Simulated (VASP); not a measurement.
# BaSr3O4 (Pm-3m) in VASP: single point with PBEsol

Aim: the single point of BaSr3O4 with PBEsol.

All numbers are computed with VASP 6.6.1; they aren't measurements. Logs are shortened: lines on timing, memory, paths and dates and some standing lists are left out, and cuts for length are marked.

### Step 1. The cell of the first run

It takes space group Pm-3m (No. 221, cubic). Conventional cell: a = 5.328 Å, b = 5.328 Å, c = 5.328 Å, α = 90.00°, β = 90.00°, γ = 90.00°. Within 3.5 Å of Ba (site symmetry m-3m) lie 6 O at 2.66 Å. Within 3.5 Å of Sr (site symmetry 4/mmm) lie 6 O at 2.66 Å. Within 3.5 Å of O (site symmetry 4/mmm) lie 2 Ba at 2.66 Å and 4 Sr at 2.66 Å. O (site symmetry m-3m) has 6 Sr at 2.66 Å within 3.5 Å.

### Step 2. Single point, PBEsol

INCAR

```
PREC     = Accurate       # precision mode
ENCUT    = 600            # plane-wave cutoff, eV
EDIFF    = 1E-6           # SCF threshold, eV
ISMEAR   = 0              # smearing method
SIGMA    = 0.1            # smearing width, eV
LREAL    = F              # projectors in reciprocal space
LASPH    = T              # aspherical terms in the spheres
NELM     = 120            # most SCF steps
ALGO     = Normal         # electronic algorithm
ISIF     = 2              # what is computed and relaxed
LWAVE    = F              # write WAVECAR
LCHARG   = F              # write CHGCAR
GGA      = PS             # functional
NBANDS   = 42             # bands
GGA_COMPAT= F
```

KPOINTS

```
regular mesh
0
Gamma
  4 4 4
```

POSCAR

```
BaSr3O4
1.0
    5.3276950000      0.0000000000      0.0000000000
    0.0000000000      5.3276950000      0.0000000000
    0.0000000000      0.0000000000      5.3276950000
Ba Sr O
1 3 4
Direct
    0.5000000000      0.5000000000      0.5000000000
    0.5000000000      0.0000000000      0.0000000000
    0.0000000000      0.5000000000      0.0000000000
    0.0000000000      0.0000000000      0.5000000000
    0.0000000000      0.5000000000      0.5000000000
    0.5000000000      0.0000000000      0.5000000000
    0.5000000000      0.5000000000      0.0000000000
    0.0000000000      0.0000000000      0.0000000000
```

Potentials or basis: VASP PAW PBE potentials, release 64 (Ba_sv, Sr_sv, O).

Run with:

```console
$ cat potpaw_PBE.64/Ba_sv/POTCAR potpaw_PBE.64/Sr_sv/POTCAR potpaw_PBE.64/O/POTCAR > POTCAR
$ mpirun -np 1 vasp_std > vasp.out
```

OUTCAR:

```text
PREC = Accurate
   ENCUT = 600
   EDIFF = 1E-6
   ISMEAR = 0
   LREAL = F
   LASPH = T
   NELM = 120
   ISIF = 2
   GGA = PS

 ion  position               nearest neighbor table
   1  0.500  0.500  0.500-   5 2.66   6 2.66   7 2.66   7 2.66   6 2.66   5 2.66   2 3.77   3 3.77
                             2 3.77   2 3.77   4 3.77   3 3.77   2 3.77   3 3.77   4 3.77   4 3.77
   2  0.500  0.000  0.000-   6 2.66   7 2.66   8 2.66   6 2.66   7 2.66   8 2.66   1 3.77   4 3.77
                             1 3.77   1 3.77   3 3.77   3 3.77   1 3.77   3 3.77   4 3.77   4 3.77
   3  0.000  0.500  0.000-   5 2.66   7 2.66   8 2.66   5 2.66   8 2.66   7 2.66   1 3.77   4 3.77
                             1 3.77   2 3.77   4 3.77   2 3.77   4 3.77   1 3.77   2 3.77   4 3.77
   4  0.000  0.000  0.500-   5 2.66   6 2.66   8 2.66   8 2.66   5 2.66   6 2.66   2 3.77   3 3.77
                             1 3.77   1 3.77   3 3.77   2 3.77   3 3.77   1 3.77   2 3.77   3 3.77
   5  0.000  0.500  0.500-   1 2.66   3 2.66   4 2.66   3 2.66   4 2.66   1 2.66
   6  0.500  0.000  0.500-   1 2.66   2 2.66   4 2.66   2 2.66   1 2.66   4 2.66
   7  0.500  0.500  0.000-   1 2.66   2 2.66   3 2.66   1 2.66   2 2.66   3 2.66
   8  0.000  0.000  0.000-   2 2.66   3 2.66   4 2.66   4 2.66   3 2.66   2 2.66

  LATTYP: Found a simple cubic cell.
 ALAT       =     5.3276950000

  Lattice vectors:

 A1 = (   5.3276950000,   0.0000000000,   0.0000000000)
 A2 = (   0.0000000000,   5.3276950000,   0.0000000000)
 A3 = (   0.0000000000,   0.0000000000,   5.3276950000)

Analysis of symmetry for initial positions (statically):
=====================================================================
 Subroutine PRICEL returns:
 Original cell was already a primitive cell.

 Routine SETGRP: Setting up the symmetry group for a
 simple cubic supercell.

 Subroutine GETGRP returns: Found 48 space group operations
 (whereof 48 operations were pure point group operations)
 out of a pool of 48 trial point group operations.

The static configuration has the point symmetry O_h .

Analysis of symmetry for dynamics (positions and initial velocities):
=====================================================================
 Subroutine PRICEL returns:
 Original cell was already a primitive cell.

 Routine SETGRP: Setting up the symmetry group for a
 simple cubic supercell.

 Subroutine GETGRP returns: Found 48 space group operations
 (whereof 48 operations were pure point group operations)
 out of a pool of 48 trial point group operations.

The dynamic configuration has the point symmetry O_h .

 Subroutine INISYM returns: Found 48 space group operations
 (whereof 48 operations are pure point group operations),
 and found     1 'primitive' translations

----------------------------------------------------------------------------------------

                                     Primitive cell

  volume of cell :     151.2231

  direct lattice vectors                    reciprocal lattice vectors
     5.327695000  0.000000000  0.000000000     0.187698432  0.000000000  0.000000000
     0.000000000  5.327695000  0.000000000     0.000000000  0.187698432  0.000000000
     0.000000000  0.000000000  5.327695000     0.000000000  0.000000000  0.187698432

  length of vectors
     5.327695000  5.327695000  5.327695000     0.187698432  0.187698432  0.187698432

  position of ions in fractional coordinates (direct lattice)
     0.500000000  0.500000000  0.500000000
     0.500000000  0.000000000  0.000000000
     0.000000000  0.500000000  0.000000000
     0.000000000  0.000000000  0.500000000
     0.000000000  0.500000000  0.500000000
     0.500000000  0.000000000  0.500000000
     0.500000000  0.500000000  0.000000000
     0.000000000  0.000000000  0.000000000

  ion indices of the primitive-cell ions
   primitive index   ion index
                 1           1
                 2           2
                 3           3
                 4           4
                 5           5
                 6           6
                 7           7
                 8           8

----------------------------------------------------------------------------------------

 KPOINTS: regular mesh

Automatic generation of k-mesh.
 Grid dimensions read from file:
 generate k-points for:    4    4    4

 Generating k-lattice:

  Cartesian coordinates                     Fractional coordinates (reciprocal lattice)
     0.046924608  0.000000000  0.000000000     0.250000000  0.000000000  0.000000000
     0.000000000  0.046924608  0.000000000     0.000000000  0.250000000  0.000000000
     0.000000000  0.000000000  0.046924608     0.000000000  0.000000000  0.250000000

  Length of vectors
     0.046924608  0.046924608  0.046924608

  Shift w.r.t. Gamma in fractional coordinates (k-lattice)
     0.000000000  0.000000000  0.000000000

 Subroutine IBZKPT returns following result:
 ===========================================

 Found     10 irreducible k-points:

 Following reciprocal coordinates:
            Coordinates               Weight
  0.000000  0.000000  0.000000      1.000000
  0.250000  0.000000  0.000000      6.000000
  0.500000  0.000000  0.000000      3.000000
  0.250000  0.250000  0.000000     12.000000
  0.500000  0.250000  0.000000     12.000000
  0.500000  0.500000  0.000000      3.000000
  0.250000  0.250000  0.250000      8.000000
  0.500000  0.250000  0.250000     12.000000
  0.500000  0.500000  0.250000      6.000000
  0.500000  0.500000  0.500000      1.000000
   k-points           NKPTS =     10   k-points in BZ     NKDIM =     10   number of bands    NBANDS=     42
   number of dos      NEDOS =    301   number of ions     NIONS =      8
   total plane-waves  NPLWV = 110592
   dimension x,y,z NGX =    48 NGY =   48 NGZ =   48
   dimension x,y,z NGXF=    96 NGYF=   96 NGZF=   96
   ions per type =               1   3   4
   NGX,Y,Z   is equivalent  to a cutoff of  14.98, 14.98, 14.98 a.u.
   NGXF,Y,Z  is equivalent  to a cutoff of  29.96, 29.96, 29.96 a.u.
 SYSTEM =  unknown system
   PREC   = accura    normal or accurate (medium, high low for compatibility)
   ISTART =      0    job   : 0-new  1-cont  2-samecut
   ICHARG =      2    charge: 1-file 2-atom 10-const
   ISPIN  =      1    spin polarized calculation?
   LNONCOLLINEAR =      F non collinear calculations
   LSORBIT =      F    spin-orbit coupling
   LASPH  =      T    aspherical Exc in radial PAW
   ENCUT  =  600.0 eV  44.10 Ry    6.64 a.u.  10.64 10.64 10.64*2*pi/ulx,y,z
   NELM   =    120;   NELMIN=  2; NELMDL= -5     # of ELM steps
   EDIFF  = 0.1E-05   stopping-criterion for ELM
   LREAL  =      F    real-space projection
   EDIFFG = 0.1E-04   stopping-criterion for IOM
   NSW    =      0    number of steps for IOM
   IBRION =     -1    ionic relax: 0-MD 1-quasi-New 2-CG
   NFREE  =      0    steps in history (QN), initial steepest desc. (CG)
   ISIF   =      2    stress and relaxation
   ISYM   =      2    0-nonsym 1-usesym 2-fastsym
   POTIM  = 0.5000    time-step for ionic-motion
   TEBEG  =    0.0;   TEEND  =   0.0 temperature during run
   PSTRESS=    0.0 pullay stress
   NELECT =      64.0000    total number of electrons
   NUPDOWN=      -1.0000    fix difference up-down
   EMIN   =  10.00;   EMAX   =-10.00  energy-range for DOS
   EFERMI =   0.00;   METHOD = LEGACY
   ISMEAR =     0;   SIGMA  =   0.10  broadening in eV -4-tet -1-fermi 0-gaus
   EFERMI_NEDOS =   21; number of points for ismear=-14 and -15
   IALGO  =     38    algorithm
   IMIX   =      4    mixing-type and parameters
     AMIX     =   0.40;   BMIX     =  1.00
     AMIX_MAG =   1.60;   BMIX_MAG =  1.00
  volume/ion in A,a.u.               =      18.90       127.56
  Fermi-wavevector in a.u.,A,eV,Ry     =   1.229123  2.322706 20.554923  1.510744
  Thomas-Fermi vector in A             =   2.364023
   LORBIT       =      0    0 simple, 1 ext, 2 COOP (PROOUT), +10 PAW based schemes
   GGA     = PS    functional components
   LHFCALC =     F    Hartree Fock is set to
   AEXX    =    0.0000 exact exchange contribution
   IVDW    =     0    specifies the selected vdW correction
   LEPSILON=     F    determine dielectric tensor
   LRPA    =     F    only Hartree local field effects (RPA)
 non-spin polarized calculation
 Gauss-broadening in eV      SIGMA  =   0.10
  energy-cutoff  :      600.00
  volume of cell :      151.22
 maximum number of plane-waves:      5070
 NGX is ok and might be reduce to    48
   NGX = 21   NGY = 21   NGZ = 21

 number of electron      64.0000004 magnetization

 Free energy of the ion-electron system (eV)
  ---------------------------------------------------
  ext. energy  EPLUGINS =         0.00000000
  ---------------------------------------------------
  free energy    TOTEN  =       -49.88539078 eV

  energy without entropy =      -49.88539078  energy(sigma->0) =      -49.88539078

 E-fermi :   2.1733     XC(G=0):  -9.9360

 val. band max:        1.7482821744   @ k =   0.0000   0.0000   0.0000
 cond. band min:       4.1659709114   @ k =   0.0000   0.0000   0.0000
 fundamental gap:      2.4176887370
 Fermi energy:         2.1732548857

 k-point     1 :       0.0000    0.0000    0.0000
  band No.  band energies     occupation
      1     -31.4698      2.00000
      2     -31.3836      2.00000
      3     -31.3836      2.00000
      4     -23.2885      2.00000
      5     -13.8424      2.00000
      6     -13.8424      2.00000
[... 34 lines left out ...]
     41       8.1372      0.00000
     42       8.4544      0.00000

 k-point     2 :       0.2500    0.0000    0.0000
  band No.  band energies     occupation
      1     -31.4584      2.00000
      2     -31.3942      2.00000
      3     -31.3831      2.00000
      4     -23.2849      2.00000
      5     -14.2718      2.00000
      6     -14.1384      2.00000
[... 349 lines left out ...]
     41       9.0904      0.00000
     42       9.1769      0.00000

 k-point    10 :       0.5000    0.5000    0.5000
  band No.  band energies     occupation
      1     -31.4096      2.00000
      2     -31.4096      2.00000
      3     -31.4096      2.00000
      4     -23.2582      2.00000
      5     -15.1426      2.00000
      6     -14.9239      2.00000
[... 34 lines left out ...]
     41       9.3687      0.00000
     42       9.4025      0.00000

------------------------ aborting loop because EDIFF is reached ----------------------------------------

  FORCE on cell =-STRESS in cart. coord.  units (eV):
  Direction    XX          YY          ZZ          XY          YZ          ZX
  --------------------------------------------------------------------------------------
  -------------------------------------------------------------------------------------
  Total       -3.2091404     -3.2091404     -3.2091404     -0.0000000     -0.0000000     -0.0000000
  in kB      -34.0001813    -34.0001813    -34.0001813     -0.0000000     -0.0000000     -0.0000000
  external PRESSURE =     -34.0001813 kB  Pullay stress =       0.0000000 kB

 VOLUME and BASIS-vectors are now :
 -----------------------------------------------------------------------------
  energy-cutoff  :      600.00
  volume of cell :      151.22
      direct lattice vectors                 reciprocal lattice vectors
     5.327695000  0.000000000  0.000000000     0.187698432  0.000000000  0.000000000
     0.000000000  5.327695000  0.000000000     0.000000000  0.187698432  0.000000000
     0.000000000  0.000000000  5.327695000     0.000000000  0.000000000  0.187698432

 POSITION                                       TOTAL-FORCE (eV/Angst)
 -----------------------------------------------------------------------------------
      2.66385      2.66385      2.66385         0.000000      0.000000      0.000000
      2.66385      0.00000      0.00000         0.000000      0.000000      0.000000
      0.00000      2.66385      0.00000         0.000000      0.000000      0.000000
      0.00000      0.00000      2.66385         0.000000      0.000000      0.000000
      0.00000      2.66385      2.66385         0.000000      0.000000      0.000000
      2.66385      0.00000      2.66385         0.000000      0.000000      0.000000
      2.66385      2.66385      0.00000         0.000000      0.000000      0.000000
      0.00000      0.00000      0.00000         0.000000      0.000000      0.000000
 -----------------------------------------------------------------------------------
    total drift:                                0.000000      0.000000      0.000000

  FREE ENERGIE OF THE ION-ELECTRON SYSTEM (eV)
  ---------------------------------------------------
  free  energy   TOTEN  =       -49.8853907809 eV

  energy  without entropy=      -49.8853907809  energy(sigma->0) =      -49.88539078
```

It took 2.1 min on 1 thread of Intel Xeon 8481C, shared host; peak memory 0.35 GiB.

Results:

```yaml
Free_energy: -49.8854 eV
Pressure: -3.4 GPa
Band_gap_on_the_k_mesh: 2.42 eV
```

Caveat: the cell stands under tension; the PAW data sets were made with another functional, which shifts forces and pressure a little; spin-orbit coupling is left out, which moves the levels of the heavy elements.
